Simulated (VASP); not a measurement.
# SrMg3 (Pm-3m) in VASP: further runs, part 2 of 2

VASP 6.6.1.

## 3. Single point, r2SCAN

This run uses another cell than the first one, of 27.77 Å³/atom.

Contents of POSCAR:

```
SrMg3
1.0
    4.8070455609      0.0000000000      0.0000000000
    0.0000000000      4.8070455609      0.0000000000
    0.0000000000      0.0000000000      4.8070455609
Sr Mg
1 3
Direct
    0.0000000000      0.0000000000      0.0000000000
    0.5000000000      0.5000000000      0.0000000000
    0.5000000000      0.0000000000      0.5000000000
    0.0000000000      0.5000000000      0.5000000000
```

Contents of INCAR.step1:

```
PREC = Accurate ; ENCUT = 520
ISMEAR = 1 ; SIGMA = 0.1
LREAL = False ; LASPH = True
NELM = 80 ; NBANDS = 16
GGA = PE ; ALGO = Normal
EDIFF = 1E-4 ; LWAVE = True
LCHARG = False
```

Contents of INCAR.step2:

```
PREC = Accurate ; ENCUT = 520
EDIFF = 1E-6 ; ISMEAR = 1
SIGMA = 0.1 ; LREAL = False
LASPH = True ; NELM = 80
ALGO = Normal ; ISIF = 2
LWAVE = False ; LCHARG = False
METAGGA = R2SCAN ; LMIXTAU = True
NBANDS = 16 ; ISTART = 1
```

Contents of KPOINTS:

```
Automatic mesh
0
Gamma
  5 5 5
```

Potentials or basis: VASP PAW PBE potentials, release 64 (Sr_sv, Mg).

Command:

```sh
$ cat potpaw_PBE.64/Sr_sv/POTCAR potpaw_PBE.64/Mg/POTCAR > POTCAR
$ cp INCAR.step1 INCAR
$ mpirun -np 1 vasp_std > vasp.out
$ cp INCAR.step2 INCAR
$ mpirun -np 1 vasp_std > vasp.out
```

OUTCAR:

```text
PREC = Accurate
   ENCUT = 520
   EDIFF = 1E-6
   ISMEAR = 1
   LREAL = False
   LASPH = True
   NELM = 80
   ISIF = 2
   METAGGA = R2SCAN
   ISTART = 1

 ion  position               nearest neighbor table
   1  0.000  0.000  0.000-   2 3.40   3 3.40   4 3.40   3 3.40   4 3.40   2 3.40   4 3.40   4 3.40
                             2 3.40   3 3.40   3 3.40   2 3.40
   2  0.500  0.500  0.000-   1 3.40   3 3.40   4 3.40   3 3.40   4 3.40   1 3.40   3 3.40   3 3.40
                             1 3.40   4 3.40   4 3.40   1 3.40
   3  0.500  0.000  0.500-   1 3.40   2 3.40   4 3.40   1 3.40   2 3.40   2 3.40   4 3.40   2 3.40
                             1 3.40   4 3.40   1 3.40   4 3.40
   4  0.000  0.500  0.500-   1 3.40   2 3.40   3 3.40   1 3.40   2 3.40   1 3.40   3 3.40   1 3.40
                             2 3.40   3 3.40   2 3.40   3 3.40

  LATTYP: Found a simple cubic cell.
 ALAT       =     4.8070455609

  Lattice vectors:

 A1 = (   4.8070455609,   0.0000000000,   0.0000000000)
 A2 = (   0.0000000000,   4.8070455609,   0.0000000000)
 A3 = (   0.0000000000,   0.0000000000,   4.8070455609)

Analysis of symmetry for initial positions (statically):
=====================================================================
 Subroutine PRICEL returns:
 Original cell was already a primitive cell.

 Routine SETGRP: Setting up the symmetry group for a
 simple cubic supercell.

 Subroutine GETGRP returns: Found 48 space group operations
 (whereof 48 operations were pure point group operations)
 out of a pool of 48 trial point group operations.

The static configuration has the point symmetry O_h .

Analysis of symmetry for dynamics (positions and initial velocities):
=====================================================================
 Subroutine PRICEL returns:
 Original cell was already a primitive cell.

 Routine SETGRP: Setting up the symmetry group for a
 simple cubic supercell.

 Subroutine GETGRP returns: Found 48 space group operations
 (whereof 48 operations were pure point group operations)
[... 113 lines left out ...]
  Fermi-wavevector in a.u.,A,eV,Ry     =   0.858163  1.621693 10.019932  0.736444
  Thomas-Fermi vector in A             =   1.975326
   LORBIT       =      0    0 simple, 1 ext, 2 COOP (PROOUT), +10 PAW based schemes
   METAGGA = R2SCAN    functional components
   LHFCALC =     F    Hartree Fock is set to
   AEXX    =    0.0000 exact exchange contribution
   IVDW    =     0    specifies the selected vdW correction
   LEPSILON=     F    determine dielectric tensor
   LRPA    =     F    only Hartree local field effects (RPA)
 non-spin polarized calculation
 Methfessel and Paxton  Order N= 1 SIGMA  =   0.10
  energy-cutoff  :      520.00
  volume of cell :      111.08
 maximum number of plane-waves:      3028
 NGX is ok and might be reduce to    36
   NGX = 17   NGY = 17   NGZ = 17

 number of electron      16.0000000 magnetization

 Free energy of the ion-electron system (eV)
  ---------------------------------------------------
  ext. energy  EPLUGINS =         0.00000000
  ---------------------------------------------------
  free energy    TOTEN  =       -27.25337960 eV

  energy without entropy =      -27.24801842  energy(sigma->0) =      -27.25159254

 E-fermi :   2.3541     XC(G=0):  -8.9261

 val. band max:        2.3214415736   @ k =   0.4000   0.4000   0.4000
 cond. band min:       2.3796057253   @ k =   0.4000   0.2000   0.0000
 fundamental gap:      0.0581641516
 Fermi energy:         2.3541151397

 k-point     1 :       0.0000    0.0000    0.0000
  band No.  band energies     occupation
      1     -34.4300      2.00000
      2     -15.8898      2.00000
      3     -15.8898      2.00000
      4     -15.8898      2.00000
      5      -3.7906      2.00000
      6       1.7989      2.00000
[... 167 lines left out ...]
      3     -15.9236      2.00000
      4     -15.9236      2.00000
      5      -0.6855      2.00000
      6       0.4104      2.00000
[... 8 lines left out ...]
     15       8.9052      0.00000
     16       8.9932      0.00000

------------------------ aborting loop because EDIFF is reached ----------------------------------------

  FORCE on cell =-STRESS in cart. coord.  units (eV):
  Direction    XX          YY          ZZ          XY          YZ          ZX
  --------------------------------------------------------------------------------------
  -------------------------------------------------------------------------------------
  Total        1.8115683      1.8115683      1.8115683     -0.0000000     -0.0000000      0.0000000
  in kB       26.1294685     26.1294685     26.1294685     -0.0000000     -0.0000000      0.0000000
  external PRESSURE =      26.1294685 kB  Pullay stress =       0.0000000 kB

 VOLUME and BASIS-vectors are now :
 -----------------------------------------------------------------------------
  energy-cutoff  :      520.00
  volume of cell :      111.08
      direct lattice vectors                 reciprocal lattice vectors
     4.807045561  0.000000000  0.000000000     0.208027985  0.000000000  0.000000000
     0.000000000  4.807045561  0.000000000     0.000000000  0.208027985  0.000000000
     0.000000000  0.000000000  4.807045561     0.000000000  0.000000000  0.208027985

 POSITION                                       TOTAL-FORCE (eV/Angst)
 -----------------------------------------------------------------------------------
      0.00000      0.00000      0.00000         0.000000      0.000000      0.000000
      2.40352      2.40352      0.00000         0.000000      0.000000      0.000000
      2.40352      0.00000      2.40352         0.000000      0.000000      0.000000
      0.00000      2.40352      2.40352         0.000000      0.000000      0.000000
 -----------------------------------------------------------------------------------
    total drift:                               -0.000000     -0.000000     -0.000000

  FREE ENERGIE OF THE ION-ELECTRON SYSTEM (eV)
  ---------------------------------------------------
  free  energy   TOTEN  =       -27.2533796029 eV

  energy  without entropy=      -27.2480184231  energy(sigma->0) =      -27.25159254
```

OUTCAR.step1:

```text
PREC = Accurate
   ENCUT = 520
   ISMEAR = 1
   LREAL = False
   LASPH = True
[... 405 lines left out ...]
      0.00000      0.00000      0.00000         0.000000      0.000000      0.000000
      2.40352      2.40352      0.00000         0.000000      0.000000      0.000000
      2.40352      0.00000      2.40352         0.000000      0.000000      0.000000
      0.00000      2.40352      2.40352         0.000000      0.000000      0.000000
 -----------------------------------------------------------------------------------
    total drift:                               -0.000000     -0.000000     -0.000000

  FREE ENERGIE OF THE ION-ELECTRON SYSTEM (eV)
  ---------------------------------------------------
  free  energy   TOTEN  =        -5.9742862494 eV

  energy  without entropy=       -5.9679995115  energy(sigma->0) =       -5.97219067
```

OSZICAR.step1:

```text
N       E                     dE             d eps       ncg     rms          rms(c)
DAV:   1     0.479807044221E+02    0.47981E+02   -0.62138E+03   320   0.819E+02
DAV:   2    -0.345442852315E+01   -0.51435E+02   -0.48485E+02   392   0.147E+02
DAV:   3    -0.603078112680E+01   -0.25764E+01   -0.25468E+01   512   0.254E+01
DAV:   4    -0.610653556839E+01   -0.75754E-01   -0.75646E-01   408   0.393E+00
DAV:   5    -0.610797755931E+01   -0.14420E-02   -0.14419E-02   456   0.521E-01    0.229E+01
DAV:   6    -0.599557910153E+01    0.11240E+00   -0.12596E-01   384   0.176E+00    0.116E+01
DAV:   7    -0.597718471357E+01    0.18394E-01   -0.88254E-02   472   0.158E+00    0.124E+00
DAV:   8    -0.597426003138E+01    0.29247E-02   -0.93386E-03   400   0.547E-01    0.420E-01
DAV:   9    -0.597431098728E+01   -0.50956E-04   -0.11708E-03   504   0.179E-01    0.241E-01
DAV:  10    -0.597428624945E+01    0.24738E-04   -0.10056E-04   280   0.570E-02
   1 F= -.59742862E+01 E0= -.59721907E+01  d E =-.628674E-02
```

Wall time 2.5 min (1 thread of AMD EPYC 7R13, shared host); peak memory 0.2 GiB.

Results:

```
Free energy            : -27.2534 eV
Pressure               : 2.6 GPa
Band gap on the k mesh : zero (bands 8 and 9 overlap by 0.84 eV)
```

Caveat: the PAW data sets were made with another functional, which shifts forces and pressure a little.
